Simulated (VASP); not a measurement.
## TlGa: single point with PBEsol

The system is TlGa.

```
CELL_PARAMETERS angstrom
1.60072 0.92418 5.24860
-1.60072 0.92418 5.24860
0.00000 -1.84835 5.24860
ATOMIC_POSITIONS crystal
Tl 0.50000 0.50000 0.50000
Ga 0.00000 0.00000 0.00000
```

The cell comes from a database or a generator and needn't be the stable form of this composition.

The cell isn't the ideal one: In -> Ga on all its sites, cell and atoms relaxed.

```yaml
Program: VASP 6.6.1
Task: single point
Functional: PBEsol
Potentials_or_basis: VASP PAW PBE potentials, release 64 (Tl_d, Ga_d)
Cutoff: 520 eV
k_mesh: 6 × 6 × 6
Occupations: gaussian, width 0.1 eV
Spin: no spin polarisation
```

* Pressure: 0.5 GPa
* Band gap on the k mesh: none (metal or under the smearing width)

Stress tensor (GPa, compression positive):
```
 0.76  0.00  0.00
 0.00  0.76  0.00
 0.00  0.00 -0.05
```

Levels at points of the mesh, in eV from the Fermi level:
```
           k point  band 9  band 10  band 11  band 12  band 13  band 14  band 15  band 16  band 17  band 18
(0.00, 0.00, 0.00)  -11.11   -11.11   -10.56    -4.92    -3.40     8.49     8.49    10.70    12.02    12.05
(0.50, 0.00, 0.00)  -11.17   -10.82    -4.97    -4.97    -0.78    -0.45     3.36     3.44     5.75     6.57
(0.50, 0.50, 0.00)  -11.13   -10.82    -4.95    -3.38    -2.78    -2.13     4.33     4.44     7.96     8.84
(0.50, 0.50, 0.50)  -11.11   -11.11    -9.41    -8.48     3.26     3.40     8.91     8.91    10.81    10.81
```

Run time: 36 s on 1 thread of Intel(R) Xeon(R) Platinum 8488C (Sapphire Rapids), on a shared host, peak memory 0.26 GiB.

Caveat: the k mesh is coarse (spacing up to 0.38 Å⁻¹), so the values aren't converged; the PAW data sets were made with another functional, which shifts forces and pressure a little. The run has no spin-orbit coupling, so splittings on Tl are missing.
